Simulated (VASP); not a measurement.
# MoRh (Pmma) in VASP: further runs, part 2 of 2

VASP 6.6.1. Earlier steps stand in the parts before.

### 4 Single point, r2SCAN

Input file POSCAR:

```
MoRh
1.0
    4.4157910200      0.0000000000      0.0000000000
    0.0000000000      2.7349140700      0.0000000000
    0.0000000000      0.0000000000      4.8131627000
Rh Mo
2 2
Direct
    0.2500000000      0.5000000000      0.3266158300
    0.7500000000      0.5000000000      0.6733841700
    0.2500000000      0.0000000000      0.8291260300
    0.7500000000      0.0000000000      0.1708739700
```

Input file INCAR.step1:

```
PREC = Accurate
ENCUT = 550
ISMEAR = -1
SIGMA = 0.05
LREAL = F
LASPH = T
NELM = 120
NBANDS = 37
GGA = PE
ALGO = Normal
EDIFF = 1E-5
LWAVE = T
LCHARG = F
GGA_COMPAT = F
```

Input file INCAR.step2:

```
PREC = Accurate
ENCUT = 550
EDIFF = 1E-6
ISMEAR = -1
SIGMA = 0.05
LREAL = F
LASPH = T
NELM = 120
ALGO = Normal
ISIF = 2
LWAVE = F
LCHARG = F
METAGGA = R2SCAN
LMIXTAU = T
NBANDS = 37
ISTART = 1
GGA_COMPAT = F
```

Input file KPOINTS:

```
Automatic mesh
0
Gamma
  6 10 6
```

Potentials or basis: VASP PAW PBE potentials, release 64 (Rh_pv, Mo_sv).

The run is started by

```
cat potpaw_PBE.64/Rh_pv/POTCAR potpaw_PBE.64/Mo_sv/POTCAR > POTCAR
cp INCAR.step1 INCAR
mpirun -np 1 vasp_std > vasp.out
cp INCAR.step2 INCAR
mpirun -np 1 vasp_std > vasp.out
```

OUTCAR:

```text
PREC = Accurate
   ENCUT = 550
   EDIFF = 1E-6
   ISMEAR = -1
   LREAL = F
   LASPH = T
   NELM = 120
   ISIF = 2
   METAGGA = R2SCAN
   ISTART = 1

 ion  position               nearest neighbor table
   1  0.250  0.500  0.327-   4 2.70   4 2.70   4 2.70   4 2.70   3 2.76   3 2.76   2 2.77   2 2.77
                             3 2.78   3 2.78
   2  0.750  0.500  0.673-   3 2.70   3 2.70   3 2.70   3 2.70   4 2.76   4 2.76   1 2.77   1 2.77
                             4 2.78   4 2.78
   3  0.250  0.000  0.829-   2 2.70   2 2.70   2 2.70   2 2.70   4 2.75   4 2.75   1 2.76   1 2.76
                             1 2.78   1 2.78
   4  0.750  0.000  0.171-   1 2.70   1 2.70   1 2.70   1 2.70   3 2.75   3 2.75   2 2.76   2 2.76
                             2 2.78   2 2.78

  LATTYP: Found a simple orthorhombic cell.
 ALAT       =     2.7349140700
 B/A-ratio  =     1.6145995475
 C/A-ratio  =     1.7598954032

  Lattice vectors:

 A1 = (   0.0000000000,  -2.7349140700,   0.0000000000)
 A2 = (   4.4157910200,   0.0000000000,   0.0000000000)
 A3 = (   0.0000000000,   0.0000000000,   4.8131627000)

Analysis of symmetry for initial positions (statically):
=====================================================================
 Subroutine PRICEL returns:
 Original cell was already a primitive cell.

 Routine SETGRP: Setting up the symmetry group for a
 simple orthorhombic supercell.

 Subroutine GETGRP returns: Found  8 space group operations
 (whereof  4 operations were pure point group operations)
 out of a pool of  8 trial point group operations.

The static configuration has the point symmetry C_2h.
 The point group associated with its full space group is D_2h.

Analysis of symmetry for dynamics (positions and initial velocities):
=====================================================================
 Subroutine PRICEL returns:
 Original cell was already a primitive cell.

 Routine SETGRP: Setting up the symmetry group for a
 simple orthorhombic supercell.

 Subroutine GETGRP returns: Found  8 space group operations
 (whereof  4 operations were pure point group operations)
 out of a pool of  8 trial point group operations.

The dynamic configuration has the point symmetry C_2h.
 The point group associated with its full space group is D_2h.

 Subroutine INISYM returns: Found  8 space group operations
 (whereof  4 operations are pure point group operations),
 and found     1 'primitive' translations

----------------------------------------------------------------------------------------

                                     Primitive cell

  volume of cell :      58.1276

  direct lattice vectors                    reciprocal lattice vectors
     4.415791020  0.000000000  0.000000000     0.226459992  0.000000000  0.000000000
     0.000000000  2.734914070  0.000000000     0.000000000  0.365642201  0.000000000
     0.000000000  0.000000000  4.813162700     0.000000000  0.000000000  0.207763598

  length of vectors
     4.415791020  2.734914070  4.813162700     0.226459992  0.365642201  0.207763598

  position of ions in fractional coordinates (direct lattice)
     0.250000000  0.500000000  0.326615830
     0.750000000  0.500000000  0.673384170
     0.250000000  0.000000000  0.829126030
     0.750000000  0.000000000  0.170873970

  ion indices of the primitive-cell ions
   primitive index   ion index
[... 22 lines left out ...]

  Shift w.r.t. Gamma in fractional coordinates (k-lattice)
     0.000000000  0.000000000  0.000000000

 Subroutine IBZKPT returns following result:
 ===========================================

 Found     96 irreducible k-points:

 Following reciprocal coordinates:
            Coordinates               Weight
  0.000000  0.000000  0.000000      1.000000
  0.166667  0.000000  0.000000      2.000000
  0.333333  0.000000  0.000000      2.000000
  0.500000  0.000000  0.000000      1.000000
  0.000000  0.100000  0.000000      2.000000
  0.166667  0.100000  0.000000      4.000000
[... 16 lines left out ...]
  0.333333  0.500000  0.000000      2.000000
  0.500000  0.500000  0.000000      1.000000
 [... further k-points ...]
   k-points           NKPTS =     96   k-points in BZ     NKDIM =     96   number of bands    NBANDS=     37
   number of dos      NEDOS =    301   number of ions     NIONS =      4
   total plane-waves  NPLWV =  34560
   dimension x,y,z NGX =    36 NGY =   24 NGZ =   40
   dimension x,y,z NGXF=    72 NGYF=   48 NGZF=   80
   ions per type =               2   2
   NGX,Y,Z   is equivalent  to a cutoff of  13.55, 14.59, 13.82 a.u.
   NGXF,Y,Z  is equivalent  to a cutoff of  27.11, 29.18, 27.63 a.u.
 SYSTEM =  unknown system
   PREC   = accura    normal or accurate (medium, high low for compatibility)
   ISTART =      1    job   : 0-new  1-cont  2-samecut
   ICHARG =      0    charge: 1-file 2-atom 10-const
   ISPIN  =      1    spin polarized calculation?
   LNONCOLLINEAR =      F non collinear calculations
   LSORBIT =      F    spin-orbit coupling
   LASPH  =      T    aspherical Exc in radial PAW
   ENCUT  =  550.0 eV  40.42 Ry    6.36 a.u.   8.44  5.23  9.20*2*pi/ulx,y,z
   NELM   =    120;   NELMIN=  2; NELMDL=  0     # of ELM steps
   EDIFF  = 0.1E-05   stopping-criterion for ELM
   LREAL  =      F    real-space projection
   EDIFFG = 0.1E-04   stopping-criterion for IOM
   NSW    =      0    number of steps for IOM
   IBRION =     -1    ionic relax: 0-MD 1-quasi-New 2-CG
   NFREE  =      0    steps in history (QN), initial steepest desc. (CG)
   ISIF   =      2    stress and relaxation
   ISYM   =      2    0-nonsym 1-usesym 2-fastsym
   POTIM  = 0.5000    time-step for ionic-motion
   TEBEG  =    0.0;   TEEND  =   0.0 temperature during run
   PSTRESS=    0.0 pullay stress
   NELECT =      58.0000    total number of electrons
   NUPDOWN=      -1.0000    fix difference up-down
   EMIN   =  10.00;   EMAX   =-10.00  energy-range for DOS
   EFERMI =   0.00;   METHOD = LEGACY
   ISMEAR =    -1;   SIGMA  =   0.05  broadening in eV -4-tet -1-fermi 0-gaus
   EFERMI_NEDOS =   21; number of points for ismear=-14 and -15
   IALGO  =     38    algorithm
   IMIX   =      4    mixing-type and parameters
     AMIX     =   0.40;   BMIX     =  1.00
     AMIX_MAG =   1.60;   BMIX_MAG =  1.00
  volume/ion in A,a.u.               =      14.53        98.07
  Fermi-wavevector in a.u.,A,eV,Ry     =   1.635899  3.091402 36.411459  2.676167
  Thomas-Fermi vector in A             =   2.727295
   LORBIT       =      0    0 simple, 1 ext, 2 COOP (PROOUT), +10 PAW based schemes
   METAGGA = R2SCAN    functional components
   LHFCALC =     F    Hartree Fock is set to
   AEXX    =    0.0000 exact exchange contribution
   IVDW    =     0    specifies the selected vdW correction
   LEPSILON=     F    determine dielectric tensor
   LRPA    =     F    only Hartree local field effects (RPA)
 non-spin polarized calculation
  energy-cutoff  :      550.00
  volume of cell :       58.13
 maximum number of plane-waves:      1728
 NGX is ok and might be reduce to    36
   NGX = 17   NGY = 11   NGZ = 19

 number of electron      58.0000001 magnetization

 Free energy of the ion-electron system (eV)
  ---------------------------------------------------
  ext. energy  EPLUGINS =         0.00000000
  ---------------------------------------------------
  free energy    TOTEN  =      -101.19126270 eV

  energy without entropy =     -101.15816840  energy(sigma->0) =     -101.17471555

 E-fermi :  12.0832     XC(G=0): -14.9913

 val. band max:       12.0814901689   @ k =   0.1667   0.0000   0.5000
 cond. band min:      12.0848294514   @ k =   0.1667   0.1000   0.1667
 fundamental gap:      0.0033392825
 Fermi energy:        12.0832217506

 k-point     1 :       0.0000    0.0000    0.0000
  band No.  band energies     occupation
      1     -50.7346      2.00000
      2     -50.6193      2.00000
      3     -35.9754      2.00000
      4     -35.9064      2.00000
      5     -35.8061      2.00000
      6     -35.7779      2.00000
[... 949 lines left out ...]
     36      17.7091      0.00000
     37      18.8748      0.00000

 [... further k-points ...]
[... 5 lines left out ...]
  --------------------------------------------------------------------------------------
  -------------------------------------------------------------------------------------
  Total       -0.0953220      0.3337255     -0.0574425      0.0000000      0.0000000     -0.0000000
  in kB       -2.6273679      9.1985054     -1.5832936      0.0000000      0.0000000     -0.0000000
  external PRESSURE =       1.6626146 kB  Pullay stress =       0.0000000 kB

 VOLUME and BASIS-vectors are now :
 -----------------------------------------------------------------------------
  energy-cutoff  :      550.00
  volume of cell :       58.13
      direct lattice vectors                 reciprocal lattice vectors
     4.415791020  0.000000000  0.000000000     0.226459992  0.000000000  0.000000000
     0.000000000  2.734914070  0.000000000     0.000000000  0.365642201  0.000000000
     0.000000000  0.000000000  4.813162700     0.000000000  0.000000000  0.207763598

 POSITION                                       TOTAL-FORCE (eV/Angst)
 -----------------------------------------------------------------------------------
      1.10395      1.36746      1.57206         0.000000     -0.000000     -0.044331
      3.31184      1.36746      3.24111        -0.000000      0.000000      0.044331
      1.10395      0.00000      3.99072         0.000000      0.000000      0.032186
      3.31184      0.00000      0.82244        -0.000000      0.000000     -0.032186
 -----------------------------------------------------------------------------------
    total drift:                                0.000000     -0.000000      0.000000

  FREE ENERGIE OF THE ION-ELECTRON SYSTEM (eV)
  ---------------------------------------------------
  free  energy   TOTEN  =      -101.1912626958 eV

  energy  without entropy=     -101.1581684019  energy(sigma->0) =     -101.17471555
```

It took 14 min on 1 thread of Intel Xeon 8259CL, shared host; peak memory 0.32 GiB.

Results:

```yaml
Free_energy: -101.1913 eV
Pressure: 0.2 GPa
Largest_force: 0.044 eV/Å
Band_gap_on_the_k_mesh: zero (bands 29 and 30 overlap by 2.73 eV)
```

Forces in eV/Å, atoms in the order of the input:
```
Rh   0.000  0.000 -0.044
Rh   0.000  0.000  0.044
Mo   0.000  0.000  0.032
Mo   0.000  0.000 -0.032
```

Stress tensor (GPa, compression positive):
```
-0.26  0.00  0.00
 0.00  0.92  0.00
 0.00  0.00 -0.16
```

Caveat: the PAW data sets were made with another functional, which shifts forces and pressure a little.

### 5 The runs side by side

| level | potentials or basis | cutoff (eV) | gap on the mesh (eV) | pressure (GPa) | largest force (eV/Å) |
| --- | --- | --- | --- | --- | --- |
| PBEsol | VASP PAW PBE potentials, release 64 (Rh_pv, Mo_sv) | 500 | none | -5.1 | 0.06 |
| LDA | VASP PAW LDA potentials, release 64 (Rh_pv, Mo_sv) | 500 | none | -9.8 | 0.07 |
| r2SCAN | VASP PAW PBE potentials, release 64 (Rh_pv, Mo_sv) | 550 | none | 0.2 | 0.04 |

Alike in all rows: task single point; no spin polarisation; cell as given; k mesh 6 × 10 × 6; smearing fermi-dirac 0.05 eV.

Caveats: the cell stands under tension (at least some runs); the PAW data sets were made with another functional, which shifts forces and pressure a little (at least some runs).

Total energies depend on the potentials used, so only differences within one code and one set of settings carry meaning.
